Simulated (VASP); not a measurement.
**BaTaCuO5 under changes of volume**

One of the cells (16.936 Å³/atom); the others are scaled copies at fixed shape and fractional positions:

```
CELL_PARAMETERS angstrom
3.83054 0.00000 0.00000
0.00000 3.83054 0.00000
0.00000 0.00000 9.23360
ATOMIC_POSITIONS crystal
Ta 0.00000 0.00000 0.70839
Ba 0.50000 0.50000 0.02930
Cu 0.00000 0.00000 0.27531
O 0.00000 0.00000 0.91230
O 0.00000 0.50000 0.23567
O 0.50000 0.00000 0.23567
O 0.00000 0.50000 0.66361
O 0.50000 0.00000 0.66361
```

The cell comes from a database or a generator and needn't be the stable form of this composition.

* Program: VASP 6.6.1
* Functional: PBE
* Potentials or basis: VASP PAW PBE potentials, release 64 (Ta_pv, Ba_sv, Cu, O)
* Cutoff: 520 eV
* k mesh: 7 × 7 × 3
* Occupations: fermi-dirac, width 0.05 eV
* Spin: no spin polarisation

```tsv
volume (Å³/atom)	energy over the lowest point (meV/atom)	pressure (GPa)	largest force (eV/Å)
15.607	?	?	?
15.939	8.33	5.4	0.734
16.271	0.00	2.4	0.290
16.936	0.24	-2.6	0.504
17.268	7.68	-4.8	0.860
17.600	19.32	-6.7	1.189
```

Problem. What does the run at 15.607 Å³/atom give?

Solution. Energy over the lowest point 23.15 meV/atom; pressure 8.7 GPa; largest force 1.212 eV/Å.

Worked out: A Birch-Murnaghan fit of order 3 (a polynomial in V^(-2/3)) to the other rows has its minimum at 16.59 Å³/atom with B0 = V·E''(V) = 127 GPa and B' = 4.4 at fixed shape and positions, which overstates the stiffness. It gives 23.17 meV/atom at 15.607 Å³/atom, against the run's 23.15, and -dE/dV = 8.8 GPa, against 8.7.

Energies are extrapolated to zero smearing.

Caveats: the run has no spin polarisation; forces of over 1 eV/Å show positions far from the minimum, so gaps and moduli don't describe the material at rest (some runs).

Run times: 6 timed runs behind this (PBE equation of state; inputs of 8 atoms) took 2.1 to 2.9 min of wall time each (median 2.7 min), on one MPI rank of Intel Xeon Platinum 8488C (Sapphire Rapids). Launch command: `mpirun -np 1 vasp_std > vasp.out`. The hosts were shared, so the times are rough.
